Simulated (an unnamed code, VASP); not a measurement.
# CaS (Oldhamite): VASP beside the unnamed code, part 2 of 2

Wanted: the spread between two codes on one cell, functional and k mesh. The structure shown is the end of the unnamed-code relaxation below.

VASP 6.6.1 and the unnamed code.

So far: Set-up; the unnamed code: relaxation, HSE06.

## Step 3: VASP: single point, HSE06

Level of this step: HSE06; plane waves and PAW (Ca_sv, S) (VASP).

The same cell, functional and mesh now go to VASP, with its own data sets.

Lines of VASP's logs that name or quote its potential files are left out.

The run reads the wave functions of an earlier VASP run, which isn't shown here.

INCAR reads:

```
SYSTEM = CaS
PREC = Accurate
ENCUT = 400
EDIFF = 1E-06
NELM = 100
ISMEAR = 0
SIGMA = 0.01
LREAL = .FALSE.
ALGO = Normal
LHFCALC = .TRUE.
AEXX = 0.25
GGA = PE
HFSCREEN = 0.208
LASPH = .TRUE.
NBANDS = 14
PRECFOCK = Fast
LORBIT = 11
LWAVE = .FALSE.
LCHARG = .FALSE.
KPAR = 8
ISIF = 2
```

POSCAR reads:

```
CaS
1.0
    0.0000000000      2.8493315665      2.8493315665
    2.8493315665      0.0000000000      2.8493315665
    2.8493315665      2.8493315665      0.0000000000
Ca S
1 1
Direct
    0.0000000000      0.0000000000      0.0000000000
    0.5000000000      0.5000000000      0.5000000000
```

KPOINTS reads:

```
Automatic mesh
0
Gamma
6 6 6
0 0 0
```

The projector-augmented-wave data sets are Ca_sv and S (PBE family, release 64).

Launch:

```sh
$ mpirun -np 8 vasp_std
```

Numbers of over 12 decimals in the logs are rounded to 6 here.

Output:

```text
[banner, memory and clock lines left out]
running    8 mpi-ranks, on    1 nodes
 distrk:  each k-point on    1 cores,    8 groups
 distr:  one band on    1 cores,    1 groups

 POSCAR found type information on POSCAR CaS
 POSCAR found :  2 types and       2 ions
|                                                                             |
|           W    W    AA    RRRRR   N    N  II  N    N   GGGG   !!!           |
|           W    W   A  A   R    R  NN   N  II  NN   N  G    G  !!!           |
|           W    W  A    A  R    R  N N  N  II  N N  N  G       !!!           |
|           W WW W  AAAAAA  RRRRR   N  N N  II  N  N N  G  GGG   !            |
|           WW  WW  A    A  R   R   N   NN  II  N   NN  G    G                |
|           W    W  A    A  R    R  N    N  II  N    N   GGGG   !!!           |
|                                                                             |
|     For optimal performance we recommend to set                             |
|       NCORE = 2 up to number-of-cores-per-socket                            |
|     NCORE specifies how many cores store one orbital (NPAR=cpu/NCORE).      |
|     This setting can greatly improve the performance of VASP for DFT.       |
|     The default, NCORE=1 might be grossly inefficient on modern             |
|     multi-core architectures or massively parallel machines. Do your        |
|     Unfortunately you need to use the default for GW and RPA                |
|     calculations (for HF NCORE is supported but not extensively tested      |
|     yet).                                                                   |
|                                                                             |

 LDA part: xc-table for (Slater+PW92), standard interpolation
 found WAVECAR, reading the header
 POSCAR, INCAR and KPOINTS ok, starting setup
 FFT: planning ... GRIDC
 FFT: planning ... GRID_SOFT
 FFT: planning ... GRID
 reading WAVECAR
 the WAVECAR file was read successfully
 initial charge from wavefunction
 entering main loop
       N       E                     dE             d eps       ncg     rms          rms(c)
DAV:   1    -0.116593038554E+02   -0.11659E+02   -0.19302E-01   532   0.365E+00    0.111E+00
DAV:   2    -0.116604077009E+02   -0.11038E-02   -0.15080E-02   550   0.110E+00    0.744E-01
DAV:   3    -0.116590406655E+02    0.13670E-02   -0.18241E-03   582   0.397E-01    0.485E-01
DAV:   4    -0.116587863113E+02    0.25435E-03   -0.49004E-04   692   0.182E-01    0.297E-01
DAV:   5    -0.116586997401E+02    0.86571E-04   -0.68109E-05   638   0.659E-02    0.158E-01
DAV:   6    -0.116586664050E+02    0.33335E-04   -0.19075E-05   592   0.297E-02    0.775E-02
DAV:   7    -0.116586554634E+02    0.10942E-04   -0.60755E-06   588   0.165E-02    0.354E-02
DAV:   8    -0.116586519648E+02    0.34985E-05   -0.16847E-06   526   0.990E-03    0.154E-02
DAV:   9    -0.116586509126E+02    0.10523E-05   -0.51912E-07   392   0.617E-03    0.724E-03
DAV:  10    -0.116586506492E+02    0.26336E-06   -0.32230E-07   296   0.464E-03
   1 F= -.11658651E+02 E0= -.11658651E+02  d E =-.628034E-50
```

From OUTCAR (step 3):

```text
ion  position               nearest neighbor table
   1  0.000  0.000  0.000-   2 2.85   2 2.85   2 2.85   2 2.85   2 2.85   2 2.85
   2  0.500  0.500  0.500-   1 2.85   1 2.85   1 2.85   1 2.85   1 2.85   1 2.85

  LATTYP: Found a face centered cubic cell.
 ALAT       =     5.6986631330

 Subroutine GETGRP returns: Found 48 space group operations
 (whereof 48 operations were pure point group operations)

The static configuration has the point symmetry O_h .

 Found     16 irreducible k-points:

   k-points           NKPTS =     16   k-points in BZ     NKDIM =    216   number of bands    NBANDS=     14

   dimension x,y,z NGX =    28 NGY =   28 NGZ =   28
   dimension x,y,z NGXF=    56 NGYF=   56 NGZF=   56

   ENCUT  =  400.0 eV  29.40 Ry    5.42 a.u.   6.57  6.57  6.57*2*pi/ulx,y,z

   NELECT =      16.0000    total number of electrons

 k-points in reciprocal lattice and weights: Automatic mesh
   0.00000000  0.00000000  0.00000000       0.005
   0.16666667  0.00000000  0.00000000       0.037
   0.33333333  0.00000000  0.00000000       0.037
   0.50000000  0.00000000  0.00000000       0.019
   0.16666667  0.16666667  0.00000000       0.028
   0.33333333  0.16666667  0.00000000       0.111
   0.50000000  0.16666667  0.00000000       0.111
  -0.33333333  0.16666667  0.00000000       0.111
  -0.16666667  0.16666667  0.00000000       0.056
[...]
-0.33333333  0.33333333  0.16666667       0.111
  -0.33333333  0.50000000  0.16666667       0.056

  exchange ACFDT corr.  =         0.00000000  see jH, gK, PRB 81, 115126

 average (electrostatic) potential at core
       1 -40.4322       2 -83.1416

 E-fermi :   2.1883

 k-point     1 :       0.0000    0.0000    0.0000
  band No.  band energies     occupation
    ...
      4     -19.6028      2.00000
      5     -10.4165      2.00000
      6       2.0852      2.00000
      7       2.0852      2.00000
      8       2.0852      2.00000
      9       7.2463      0.00000
     10       7.5644      0.00000
     11       7.5644      0.00000
     12       7.5644      0.00000
     13       8.2355      0.00000
    ...

 k-point     2 :       0.1667    0.0000    0.0000
  band No.  band energies     occupation
    ...
      4     -19.6056      2.00000
      5     -10.2086      2.00000
      6       0.9816      2.00000
      7       1.7127      2.00000
      8       1.7127      2.00000
      9       7.4654      0.00000
     10       8.0017      0.00000
     11       8.0017      0.00000
     12       8.5960      0.00000
     13       8.9758      0.00000
    ...

 k-point     3 :       0.3333    0.0000    0.0000
  band No.  band energies     occupation
    ...
      4     -19.6111      2.00000
      5      -9.7571      2.00000
      6      -0.6150      2.00000
      7       1.1190      2.00000
      8       1.1190      2.00000
      9       7.7470      0.00000
     10       9.0714      0.00000
     11       9.0714      0.00000
     12      10.1188      0.00000
     13      10.6269      0.00000
    ...

  Total        0.0488758      0.0488758      0.0488758      0.0000000      0.0000000     -0.0000000
  in kB        1.6925640      1.6925640      1.6925640      0.0000000      0.0000000     -0.0000000
  external PRESSURE =       1.6925640 kB  Pullay stress =       0.0000000 kB

  energy-cutoff  :      400.00
  volume of cell :       46.27
      direct lattice vectors                 reciprocal lattice vectors
     0.000000000  2.849331567  2.849331567    -0.175479753  0.175479753  0.175479753
     2.849331567  0.000000000  2.849331567     0.175479753 -0.175479753  0.175479753
     2.849331567  2.849331567  0.000000000     0.175479753  0.175479753 -0.175479753

 POSITION                                       TOTAL-FORCE (eV/Angst)
 -----------------------------------------------------------------------------------
      0.00000      0.00000      0.00000         0.000000     -0.000000     -0.000000
      2.84933      2.84933      2.84933        -0.000000      0.000000      0.000000
 -----------------------------------------------------------------------------------
    total drift:                                0.000001      0.000001      0.000001

  FREE ENERGIE OF THE ION-ELECTRON SYSTEM (eV)
  ---------------------------------------------------
  free  energy   TOTEN  =       -11.6586506492 eV

  energy  without entropy=      -11.6586506492  energy(sigma->0) =      -11.65865065

 total charge
# of ion       s       p       d       tot
------------------------------------------
    1        2.029   5.862   0.204   8.095
    2        1.306   2.497   0.000   3.804
--------------------------------------------------
tot          3.335   8.360   0.204  11.899

[... 3 further parts left out ...]
```

The run ends at a pressure of 0.17 GPa.

## Step 4: Side by side

Known differences besides the potentials themselves: exact exchange at q = 0 is treated differently, which shows on coarse meshes; VASP keeps PBE cores, the unnamed code makes them for the functional; fixed occupations in the unnamed code, narrow Gaussian smearing in VASP; the cutoff is 420 eV in the unnamed code and 400 eV in VASP; the unnamed code's pressure holds a Pulay correction, VASP's none; VASP takes a coarser grid for exact exchange (PRECFOCK = Fast). Total energies have different zeros and are not compared.

The two programs side by side:

| quantity | unnamed code | VASP | difference |
| --- | --- | --- | --- |
| pressure (GPa) | 0.00 | 0.17 | -0.17 |
| gap on the k mesh (eV) | 3.414 | 3.406 | +0.008 |

A gap on the mesh is an upper bound, since the band edges may lie between its points.

## Step 5: Summary of results

* difference in gap on the k mesh (single point, HSE06): 0.0083 eV

The difference in gap on the k mesh is 0.0083 eV (single point, HSE06), within the 0.08 eV picked in this series as the mark of a large difference. 1 further pair of this series is not shown here. How closely two codes agree says nothing of how well the functional describes the real material.

[Lines on the potential files, build, host, timing and source positions are cut from VASP's logs without a mark.]

[Logs are printed without paths, hosts, clocks, repeated set-up lines and the standing remarks that a program may print on its own settings, such as how far it seeks lower states.]

[Hosts, paths, dates, database ids (printed as entryN), source tags and the programs' standing remarks are cut or masked in the printed files.]

[VASP runs that did not converge can be left out without a line of their own.]
